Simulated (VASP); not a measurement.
# CrO2: structure and properties in VASP, part 6 of 8

Wanted: the relaxed cell of CrO2 and its properties. The start is a cell from a database of measured crystal structures.

VASP 6.6.1; AM05, spin-polarised from an antiferromagnetic start; plane waves and PAW (Cr_pv, O).

Still holding for the runs below: The magnetic state follows from one typed start and may not be the lowest. Oxides and halides of Cr are often magnetic insulators, and a metal at this level, without U or exact exchange, may be an artefact.

So far. Step 6 (Band structure (AM05)): Spin up: of the bands kept, 2 cross the Fermi level on this path. Spin down: of the bands kept, 2 cross the Fermi level on this path. Step 7 (Density of states (AM05)): The finer mesh and the other smearing move the Fermi level by -0.01 eV from the 5×5×7 run, a small shift, which tests the Fermi level alone.

### Step 8. Vibrations at Γ (AM05) (continued)

Modes at Γ, with each element's share of the kinetic energy:

| mode | frequency (cm⁻¹) | symmetry | Cr % | O % |
| --- | --- | --- | --- | --- |
| 1 | -1.1 | acoustic | 61 | 39 |
| 2 | -1.1 | acoustic | 61 | 39 |
| 3 | -0.7 | acoustic | 62 | 38 |
| 4 | 159.4 | Bg | 0 | 100 |
| 5 | 209.7 | Bu | 89 | 11 |
| 6 | 249.1 | Eu | 47 | 53 |
| 7 | 249.1 | Eu | 47 | 53 |
| 8 | 306.6 | A2u | 38 | 62 |
| 9 | 390.2 | Eu | 68 | 32 |
| 10 | 390.2 | Eu | 68 | 32 |
| 11 | 440.9 | Eg | 0 | 100 |
| 12 | 440.9 | Eg | 0 | 100 |
| 13 | 441.2 | Bu | 11 | 89 |
| 14 | 450.1 | A2g | 0 | 100 |
| 15 | 526.8 | Eu | 23 | 77 |
| 16 | 526.8 | Eu | 23 | 77 |
| 17 | 574.1 | A1g | 0 | 100 |
| 18 | 692.3 | Bg | 0 | 100 |

Displacements in mode 4 (159.4 cm⁻¹), the largest set to 1:
```
Cr1  0.00  0.00  0.00
Cr2  0.00  0.00  0.00
O3  -1.00 -1.00  0.00
O4   1.00 -1.00  0.00
O5   1.00  1.00  0.00
O6  -1.00  1.00  0.00
```

Displacements in mode 10 (390.2 cm⁻¹), the largest set to 1:
```
Cr1  0.02  0.90  0.00
Cr2  0.43 -1.00  0.00
O3  -0.19 -0.69  0.00
O4  -0.53  0.85  0.00
O5  -0.19 -0.69  0.00
O6  -0.53  0.85  0.00
```

The three acoustic modes lie within 1.1 cm⁻¹ of zero, and all others are real. By the characters of their eigenvectors the optical modes sort into (cm⁻¹) Raman active: Bg 159, Eg 441, A1g 574, Bg 692; infrared active: Eu 249, A2u 307, Eu 390, Eu 527; silent: Bu 210, Bu 441, A2g 450. B labels carry no number here, since it depends on the setting of the axes. With a centre of inversion no mode is active in both.

### Step 9. Volume scan with AM05

An equation of state needs energies on both sides of the minimum, all on one mesh and cutoff.

INCAR reads:

```
SYSTEM = CrO2
PREC = Accurate
ENCUT = 520
EDIFF = 1E-06
NELM = 100
ISMEAR = 0
SIGMA = 0.05
LREAL = .FALSE.
ALGO = Normal
GGA = AM
NBANDS = 33
ISPIN = 2
MAGMOM = 1.729 -1.729 0.034 -0.034 0.034 -0.034
LMAXMIX = 4
LORBIT = 11
LWAVE = .FALSE.
LCHARG = .FALSE.
KPAR = 2
ISIF = 2
```

POSCAR reads:

```
CrO2
1.0
    4.3388106120      0.0000000000      0.0000000000
    0.0000000000      4.3388106120      0.0000000000
    0.0000000000      0.0000000000      2.7861608689
Cr O
2 4
Direct
    0.5000000000      0.5000000000      0.5000000000
    0.0000000000      0.0000000000      0.0000000000
    0.8049222138      0.1950777862      0.5000000000
    0.6950777862      0.6950777862      0.0000000000
    0.1950777862      0.8049222138      0.5000000000
    0.3049222138      0.3049222138      0.0000000000
```

KPOINTS reads:

```
Automatic mesh
0
Gamma
5 5 7
0 0 0
```

PAW data sets: Cr_pv and O (PBE family, release 64).

Run with:

```
> mpirun -np 2 vasp_std
```

What it wrote:

```text
[... set-up lines as in an earlier step ...]
 entering main loop
       N       E                     dE             d eps       ncg     rms          rms(c)
DAV:   1     0.600473746942E+03    0.60047E+03   -0.26168E+04  3176   0.167E+03
DAV:   2    -0.140140281750E+02   -0.61449E+03   -0.56120E+03  3572   0.496E+02
DAV:   3    -0.646439559926E+02   -0.50630E+02   -0.49631E+02  3297   0.157E+02
DAV:   4    -0.656225883392E+02   -0.97863E+00   -0.97321E+00  3700   0.218E+01
DAV:   5    -0.656507782678E+02   -0.28190E-01   -0.28172E-01  4000   0.335E+00    0.488E+01
DAV:   6    -0.573756749658E+02    0.82751E+01   -0.72473E+01  3628   0.948E+01    0.326E+01
DAV:   7    -0.533344026120E+02    0.40413E+01   -0.47489E+01  3418   0.899E+01    0.213E+01
DAV:   8    -0.511924003647E+02    0.21420E+01   -0.45455E+00  3620   0.236E+01    0.634E+00
DAV:   9    -0.510792931644E+02    0.11311E+00   -0.63061E-01  3907   0.814E+00    0.226E+00
DAV:  10    -0.510840420425E+02   -0.47489E-02   -0.10458E-01  4018   0.271E+00    0.146E+00
DAV:  11    -0.510869158409E+02   -0.28738E-02   -0.11440E-02  4301   0.119E+00    0.779E-01
DAV:  12    -0.510836470147E+02    0.32688E-02   -0.56260E-03  3607   0.110E+00    0.230E-01
DAV:  13    -0.510836820441E+02   -0.35029E-04   -0.84799E-04  3826   0.247E-01    0.108E-01
DAV:  14    -0.510836884099E+02   -0.63658E-05   -0.94213E-05  3847   0.762E-02    0.627E-02
DAV:  15    -0.510836902355E+02   -0.18256E-05   -0.13467E-05  3717   0.415E-02    0.269E-02
DAV:  16    -0.510836880492E+02    0.21863E-05   -0.13676E-05  4001   0.477E-02    0.117E-02
DAV:  17    -0.510836883885E+02   -0.33929E-06   -0.18344E-06  2714   0.128E-02
   1 F= -.51083688E+02 E0= -.51081985E+02  d E =-.340649E-02  mag=    -0.0000
```

Elapsed: 23 s, on 2 MPI ranks of Intel Xeon Platinum 8488C (Sapphire Rapids), shared host; peak memory 0.41 GiB; 45 s of CPU time.

From OUTCAR (step 9):

```text
   ENCUT  =  520.0 eV  38.22 Ry    6.18 a.u.   8.07  8.07  5.18*2*pi/ulx,y,z

   NELECT =      48.0000    total number of electrons

 E-fermi :   6.7723

 spin component 1
 k-point     1 :       0.0000    0.0000    0.0000
  band No.  band energies     occupation
    ...
     21       5.1751      1.00000
     22       5.4459      1.00000
     23       5.6657      1.00000
     24       5.9442      1.00000
     25       6.6546      0.99956
     26       7.1331      0.00000
     27       7.4899      0.00000
     28       8.9632      0.00000
     29       9.2950      0.00000
     30      11.2679      0.00000
    ...

 k-point     2 :       0.2000    0.0000    0.0000
  band No.  band energies     occupation
    ...
     20       4.4093      1.00000
     21       4.7168      1.00000
     22       5.3538      1.00000
     23       5.9693      1.00000
     24       6.2432      1.00000
     25       6.9609      0.00000
     26       7.5602      0.00000
     27       7.7498      0.00000
     28       9.1315      0.00000
     29       9.3064      0.00000
    ...

  Total        5.5332287      5.5332287      7.0107740      0.0000000      0.0000000      0.0000000
  in kB      169.0213735    169.0213735    214.1553714      0.0000000      0.0000000      0.0000000
  external PRESSURE =     184.0660395 kB  Pullay stress =       0.0000000 kB

 POSITION                                       TOTAL-FORCE (eV/Angst)
 -----------------------------------------------------------------------------------
      2.16941      2.16941      1.39308        -0.000000     -0.000000      0.000000
      0.00000      0.00000      0.00000        -0.000000     -0.000000      0.000000
      3.49241      0.84641      1.39308        -0.263923      0.263923      0.000000
      3.01581      3.01581      0.00000         0.263923      0.263923      0.000000
      0.84641      3.49241      1.39308         0.263923     -0.263923     -0.000000
      1.32300      1.32300      0.00000        -0.263923     -0.263923     -0.000000
 -----------------------------------------------------------------------------------
    total drift:                                0.000000      0.000000     -0.000000

  FREE ENERGIE OF THE ION-ELECTRON SYSTEM (eV)
  ---------------------------------------------------
  free  energy   TOTEN  =       -51.0836883885 eV

  energy  without entropy=      -51.0802818984  energy(sigma->0) =      -51.08198514

 magnetization (x)
# of ion       s       p       d       tot
------------------------------------------
    1        0.007   0.014   1.618   1.639
    2       -0.007  -0.014  -1.618  -1.639
    3        0.001   0.023   0.000   0.024
    4       -0.001  -0.023   0.000  -0.024
    5        0.001   0.023   0.000   0.024
    6       -0.001  -0.023   0.000  -0.024
--------------------------------------------------
tot          0.000   0.000   0.000   0.000

[... 4 parts as in an earlier step ...]

[... 15 further parts left out ...]
```

The scan keeps the cell's shape and the fractional positions fixed.

Numbers from this step:

```
SCF cycles              : 17
irreducible k-points    : 24
free energy (TOTEN)     : -51.0837 eV
energy at zero smearing : -51.0820 eV
Fermi energy            : 6.772 eV
pressure                : 18.41 GPa
```

Spin moment in the PAW sphere by atom:

| atom | spin moment in the PAW sphere (μB) |
| --- | --- |
| Cr1 | 1.64 |
| Cr2 | -1.64 |
| O3 | 0.02 |
| O4 | -0.02 |
| O5 | 0.02 |
| O6 | -0.02 |

Force by atom:

| atom | x (eV/Å) | y (eV/Å) | z (eV/Å) | size |
| --- | --- | --- | --- | --- |
| Cr1 | 0.000 | 0.000 | 0.000 | 0.000 |
| Cr2 | 0.000 | 0.000 | 0.000 | 0.000 |
| O3 | -0.264 | 0.264 | 0.000 | 0.373 |
| O4 | 0.264 | 0.264 | 0.000 | 0.373 |
| O5 | 0.264 | -0.264 | 0.000 | 0.373 |
| O6 | -0.264 | -0.264 | 0.000 | 0.373 |

The pressure here is 18.41 GPa.

### Step 10. Volume scan with AM05 (run 2)

INCAR is that of step 9.

POSCAR: that of step 9 with these lines changed.

```diff
@@ -2,5 +2,5 @@
 1.0
-    4.3388106120      0.0000000000      0.0000000000
-    0.0000000000      4.3388106120      0.0000000000
-    0.0000000000      0.0000000000      2.7861608689
+    4.3693666230      0.0000000000      0.0000000000
+    0.0000000000      4.3693666230      0.0000000000
+    0.0000000000      0.0000000000      2.8057823666
 Cr O
```

KPOINTS is that of step 9.

Run with:

```
> mpirun -np 2 vasp_std
```

What it wrote:

```text
[... set-up lines as in an earlier step ...]
 entering main loop
       N       E                     dE             d eps       ncg     rms          rms(c)
DAV:   1     0.605735506386E+03    0.60574E+03   -0.26163E+04  3168   0.166E+03
DAV:   2    -0.121615728927E+02   -0.61790E+03   -0.56346E+03  3532   0.500E+02
DAV:   3    -0.647697709861E+02   -0.52608E+02   -0.51366E+02  3318   0.158E+02
DAV:   4    -0.658802343253E+02   -0.11105E+01   -0.11045E+01  3652   0.228E+01
DAV:   5    -0.659094654270E+02   -0.29231E-01   -0.29210E-01  3984   0.338E+00    0.469E+01
DAV:   6    -0.581422127851E+02    0.77673E+01   -0.74517E+01  3620   0.946E+01    0.345E+01
DAV:   7    -0.535695977864E+02    0.45726E+01   -0.51722E+01  3387   0.920E+01    0.206E+01
DAV:   8    -0.513322029312E+02    0.22374E+01   -0.48956E+00  3488   0.237E+01    0.642E+00
DAV:   9    -0.511832103925E+02    0.14899E+00   -0.67355E-01  3962   0.828E+00    0.229E+00
DAV:  10    -0.511905237875E+02   -0.73134E-02   -0.10989E-01  4026   0.259E+00    0.146E+00
DAV:  11    -0.511941651339E+02   -0.36413E-02   -0.12826E-02  4119   0.134E+00    0.791E-01
DAV:  12    -0.511904641090E+02    0.37010E-02   -0.63540E-03  3782   0.114E+00    0.243E-01
DAV:  13    -0.511905088938E+02   -0.44785E-04   -0.10144E-03  3784   0.250E-01    0.107E-01
DAV:  14    -0.511905188917E+02   -0.99980E-05   -0.89139E-05  3991   0.825E-02    0.602E-02
DAV:  15    -0.511905188911E+02    0.60663E-09   -0.14928E-05  3622   0.410E-02    0.289E-02
DAV:  16    -0.511905166068E+02    0.22843E-05   -0.15628E-05  4186   0.432E-02    0.138E-02
DAV:  17    -0.511905170074E+02   -0.40057E-06   -0.22199E-06  2832   0.151E-02
   1 F= -.51190517E+02 E0= -.51188847E+02  d E =-.333976E-02  mag=    -0.0000
```

It took 23 s on 2 MPI ranks; peak memory 0.41 GiB; 44 s of CPU time.

Parts of OUTCAR (step 10):

```text
   ENCUT  =  520.0 eV  38.22 Ry    6.18 a.u.   8.12  8.12  5.22*2*pi/ulx,y,z

   NELECT =      48.0000    total number of electrons

 E-fermi :   6.4618

 spin component 1
 k-point     1 :       0.0000    0.0000    0.0000
  band No.  band energies     occupation
    ...
     21       4.9310      1.00000
     22       5.1970      1.00000
     23       5.3822      1.00000
     24       5.6461      1.00000
     25       6.3615      0.99773
     26       6.8623      0.00000
     27       7.2189      0.00000
     28       8.5865      0.00000
     29       8.9548      0.00000
     30      10.8503      0.00000
    ...

 k-point     2 :       0.2000    0.0000    0.0000
  band No.  band energies     occupation
    ...
     20       4.1719      1.00000
     21       4.4846      1.00000
     22       5.1090      1.00000
     23       5.6743      1.00000
     24       5.9358      1.00000
     25       6.6543      0.00000
     26       7.2873      0.00000
     27       7.4696      0.00000
     28       8.7943      0.00000
     29       8.9220      0.00000
    ...

  Total        3.5472944      3.5472944      4.5007935      0.0000000      0.0000000      0.0000000
  in kB      106.1003610    106.1003610    134.6197299      0.0000000      0.0000000      0.0000000
  external PRESSURE =     115.6068173 kB  Pullay stress =       0.0000000 kB

 POSITION                                       TOTAL-FORCE (eV/Angst)
 -----------------------------------------------------------------------------------
      2.18468      2.18468      1.40289        -0.000000     -0.000000     -0.000000
      0.00000      0.00000      0.00000        -0.000000     -0.000000     -0.000000
      3.51700      0.85237      1.40289        -0.169633      0.169633     -0.000000
      3.03705      3.03705      0.00000         0.169633      0.169633     -0.000000
      0.85237      3.51700      1.40289         0.169633     -0.169633     -0.000000
      1.33232      1.33232      0.00000        -0.169633     -0.169633      0.000000
 -----------------------------------------------------------------------------------
    total drift:                                0.000000      0.000000     -0.000000

  FREE ENERGIE OF THE ION-ELECTRON SYSTEM (eV)
  ---------------------------------------------------
  free  energy   TOTEN  =       -51.1905170074 eV

  energy  without entropy=      -51.1871772497  energy(sigma->0) =      -51.18884713

 magnetization (x)
# of ion       s       p       d       tot
------------------------------------------
    1        0.007   0.014   1.648   1.670
    2       -0.007  -0.014  -1.648  -1.670
    3        0.001   0.026   0.000   0.027
    4       -0.001  -0.026   0.000  -0.027
    5        0.001   0.026   0.000   0.027
    6       -0.001  -0.026   0.000  -0.027
--------------------------------------------------
tot          0.000   0.000   0.000   0.000

[... 5 parts as in an earlier step ...]

[... 14 further parts left out ...]
```

Numbers from this step:

```yaml
free_energy_toten: -51.1905 eV
energy_at_zero_smearing: -51.1888 eV
fermi_energy: 6.462 eV
pressure: 11.56 GPa
```

Spin moment in the PAW sphere by atom:

| atom | spin moment in the PAW sphere (μB) |
| --- | --- |
| Cr1 | 1.67 |
| Cr2 | -1.67 |
| O3 | 0.03 |
| O4 | -0.03 |
| O5 | 0.03 |
| O6 | -0.03 |

Force by atom:

| atom | x (eV/Å) | y (eV/Å) | z (eV/Å) | size |
| --- | --- | --- | --- | --- |
| Cr1 | 0.000 | 0.000 | 0.000 | 0.000 |
| Cr2 | 0.000 | 0.000 | 0.000 | 0.000 |
| O3 | -0.170 | 0.170 | 0.000 | 0.240 |
| O4 | 0.170 | 0.170 | 0.000 | 0.240 |
| O5 | 0.170 | -0.170 | 0.000 | 0.240 |
| O6 | -0.170 | -0.170 | 0.000 | 0.240 |

The pressure falls from 18.41 to 11.56 GPa.

The run ends at a pressure of 11.56 GPa, with forces up to 0.24 eV/Å.

### Step 11. Volume scan with AM05 (run 3)

INCAR is that of step 10.

POSCAR: that of step 10 with these lines changed.

```diff
@@ -2,5 +2,5 @@
 1.0
-    4.3693666230      0.0000000000      0.0000000000
-    0.0000000000      4.3693666230      0.0000000000
-    0.0000000000      0.0000000000      2.8057823666
+    4.3995011382      0.0000000000      0.0000000000
+    0.0000000000      4.3995011382      0.0000000000
+    0.0000000000      0.0000000000      2.8251332013
 Cr O
```

KPOINTS is that of step 10.

Run with:

```
> mpirun -np 2 vasp_std
```

What it wrote:

```text
[... set-up lines as in an earlier step ...]
 entering main loop
       N       E                     dE             d eps       ncg     rms          rms(c)
DAV:   1     0.600207060088E+03    0.60021E+03   -0.26134E+04  3168   0.166E+03
DAV:   2    -0.107304683490E+02   -0.61094E+03   -0.56122E+03  3444   0.493E+02
DAV:   3    -0.649039372921E+02   -0.54173E+02   -0.52716E+02  3350   0.157E+02
DAV:   4    -0.660916478781E+02   -0.11877E+01   -0.11809E+01  3591   0.233E+01
[...]
DAV:  15    -0.512523375877E+02    0.23972E-05   -0.20177E-05  3706   0.454E-02    0.305E-02
DAV:  16    -0.512523348815E+02    0.27063E-05   -0.16625E-05  4053   0.385E-02    0.153E-02
DAV:  17    -0.512523354426E+02   -0.56112E-06   -0.28049E-06  2934   0.168E-02
   1 F= -.51252335E+02 E0= -.51250650E+02  d E =-.337045E-02  mag=    -0.0000
```

Run time: 29 s. Hardware: 2 MPI ranks; peak memory 0.44 GiB; 57 s of CPU time.

From OUTCAR (step 11):

```text
  Total        1.6967816      1.6967816      2.1658735      0.0000000      0.0000000      0.0000000
  in kB       49.7153774     49.7153774     63.4596794      0.0000000      0.0000000      0.0000000
  external PRESSURE =      54.2968114 kB  Pullay stress =       0.0000000 kB

 POSITION                                       TOTAL-FORCE (eV/Angst)
 -----------------------------------------------------------------------------------
      2.19975      2.19975      1.41257        -0.000000      0.000000     -0.000000
      0.00000      0.00000      0.00000        -0.000000      0.000000     -0.000000
      3.54126      0.85824      1.41257        -0.082649      0.082649     -0.000000
      3.05800      3.05800      0.00000         0.082649      0.082649     -0.000000
      0.85824      3.54126      1.41257         0.082649     -0.082649     -0.000000
      1.34151      1.34151      0.00000        -0.082649     -0.082649      0.000000
 -----------------------------------------------------------------------------------
    total drift:                                0.000000      0.000000      0.000000

  FREE ENERGIE OF THE ION-ELECTRON SYSTEM (eV)
  ---------------------------------------------------
  free  energy   TOTEN  =       -51.2523354426 eV

  energy  without entropy=      -51.2489649908  energy(sigma->0) =      -51.25065022

 magnetization (x)
# of ion       s       p       d       tot
------------------------------------------
    1        0.007   0.014   1.678   1.699
    2       -0.007  -0.014  -1.678  -1.699
    3        0.001   0.030   0.000   0.030
    4       -0.001  -0.030   0.000  -0.030
    5        0.001   0.030   0.000   0.030
    6       -0.001  -0.030   0.000  -0.030
--------------------------------------------------
tot          0.000   0.000  -0.000  -0.000

[... 1 part as in an earlier step ...]

[... 2 further parts left out ...]
[key lines of the parts left out:]
E-fermi :   6.1614
```

The pressure falls from 11.56 to 5.43 GPa.

The run ends at a pressure of 5.43 GPa, with forces up to 0.12 eV/Å.

### Step 12. Volume scan with AM05 (run 4)

INCAR is that of step 11.

POSCAR: that of step 11 with these lines changed.

```diff
@@ -2,5 +2,5 @@
 1.0
-    4.3995011382      0.0000000000      0.0000000000
-    0.0000000000      4.3995011382      0.0000000000
-    0.0000000000      0.0000000000      2.8251332013
+    4.4292283990      0.0000000000      0.0000000000
+    0.0000000000      4.4292283990      0.0000000000
+    0.0000000000      0.0000000000      2.8442225182
 Cr O
```

KPOINTS is that of step 11.

Run with:

```
> mpirun -np 2 vasp_std
```

What it wrote:

```text
[... set-up lines as in an earlier step ...]
 entering main loop
       N       E                     dE             d eps       ncg     rms          rms(c)
DAV:   1     0.592992649845E+03    0.59299E+03   -0.26120E+04  3168   0.165E+03
DAV:   2    -0.141523185667E+02   -0.60714E+03   -0.55461E+03  3511   0.488E+02
DAV:   3    -0.652601250608E+02   -0.51108E+02   -0.50014E+02  3349   0.155E+02
DAV:   4    -0.662707994973E+02   -0.10107E+01   -0.10060E+01  3738   0.217E+01
[...]
DAV:  15    -0.512737196173E+02    0.60777E-05   -0.30951E-05  3606   0.582E-02    0.320E-02
DAV:  16    -0.512737156452E+02    0.39721E-05   -0.19197E-05  3947   0.383E-02    0.177E-02
DAV:  17    -0.512737162900E+02   -0.64480E-06   -0.48388E-06  2926   0.213E-02
   1 F= -.51273716E+02 E0= -.51271920E+02  d E =-.359218E-02  mag=     0.0000
```

It took 30 s on 2 MPI ranks; peak memory 0.44 GiB; 57 s of CPU time.

OUTCAR, selected parts (step 12):

```text
  Total       -0.0270106     -0.0270106     -0.0046256      0.0000000      0.0000000      0.0000000
  in kB       -0.7755786     -0.7755786     -0.1328185      0.0000000      0.0000000      0.0000000
  external PRESSURE =      -0.5613252 kB  Pullay stress =       0.0000000 kB

 POSITION                                       TOTAL-FORCE (eV/Angst)
 -----------------------------------------------------------------------------------
      2.21461      2.21461      1.42211        -0.000000     -0.000000     -0.000000
      0.00000      0.00000      0.00000        -0.000000     -0.000000     -0.000000
      3.56518      0.86404      1.42211        -0.001923      0.001923      0.000000
      3.07866      3.07866      0.00000         0.001923      0.001923      0.000000
      0.86404      3.56518      1.42211         0.001923     -0.001923     -0.000000
      1.35057      1.35057      0.00000        -0.001923     -0.001923     -0.000000
 -----------------------------------------------------------------------------------
    total drift:                                0.000000      0.000000      0.000000

  FREE ENERGIE OF THE ION-ELECTRON SYSTEM (eV)
  ---------------------------------------------------
  free  energy   TOTEN  =       -51.2737162900 eV

  energy  without entropy=      -51.2701241145  energy(sigma->0) =      -51.27192020

 magnetization (x)
# of ion       s       p       d       tot
------------------------------------------
    1        0.007   0.015   1.706   1.728
    2       -0.007  -0.015  -1.706  -1.728
    3        0.001   0.033   0.000   0.034
    4       -0.001  -0.033   0.000  -0.034
    5        0.001   0.033   0.000   0.034
    6       -0.001  -0.033   0.000  -0.034
--------------------------------------------------
tot          0.000   0.000   0.000   0.000

[... 2 parts as in an earlier step ...]

[... 1 further part left out ...]
[key lines of the parts left out:]
E-fermi :   5.8714
```

The pressure falls from 5.43 to -0.06 GPa, so it vanishes between these two volumes.

(Continued in part 7 of 8.)

[Lines on the potential files, build, host, timing and source positions are cut from VASP's logs without a mark.]

[Logs are printed without paths, hosts, clocks, repeated set-up lines and the standing remarks that a program may print on its own settings, such as how far it seeks lower states.]

[Hosts, paths, dates, database ids (printed as entryN), source tags and the programs' standing remarks are cut or masked in the printed files.]

[A measured line is paired with the nearest computed mode of its activity, which favours agreement.]

[In band tables of VASP the shares of atoms and orbitals are scaled to a sum of 1 inside the atoms' spheres.]
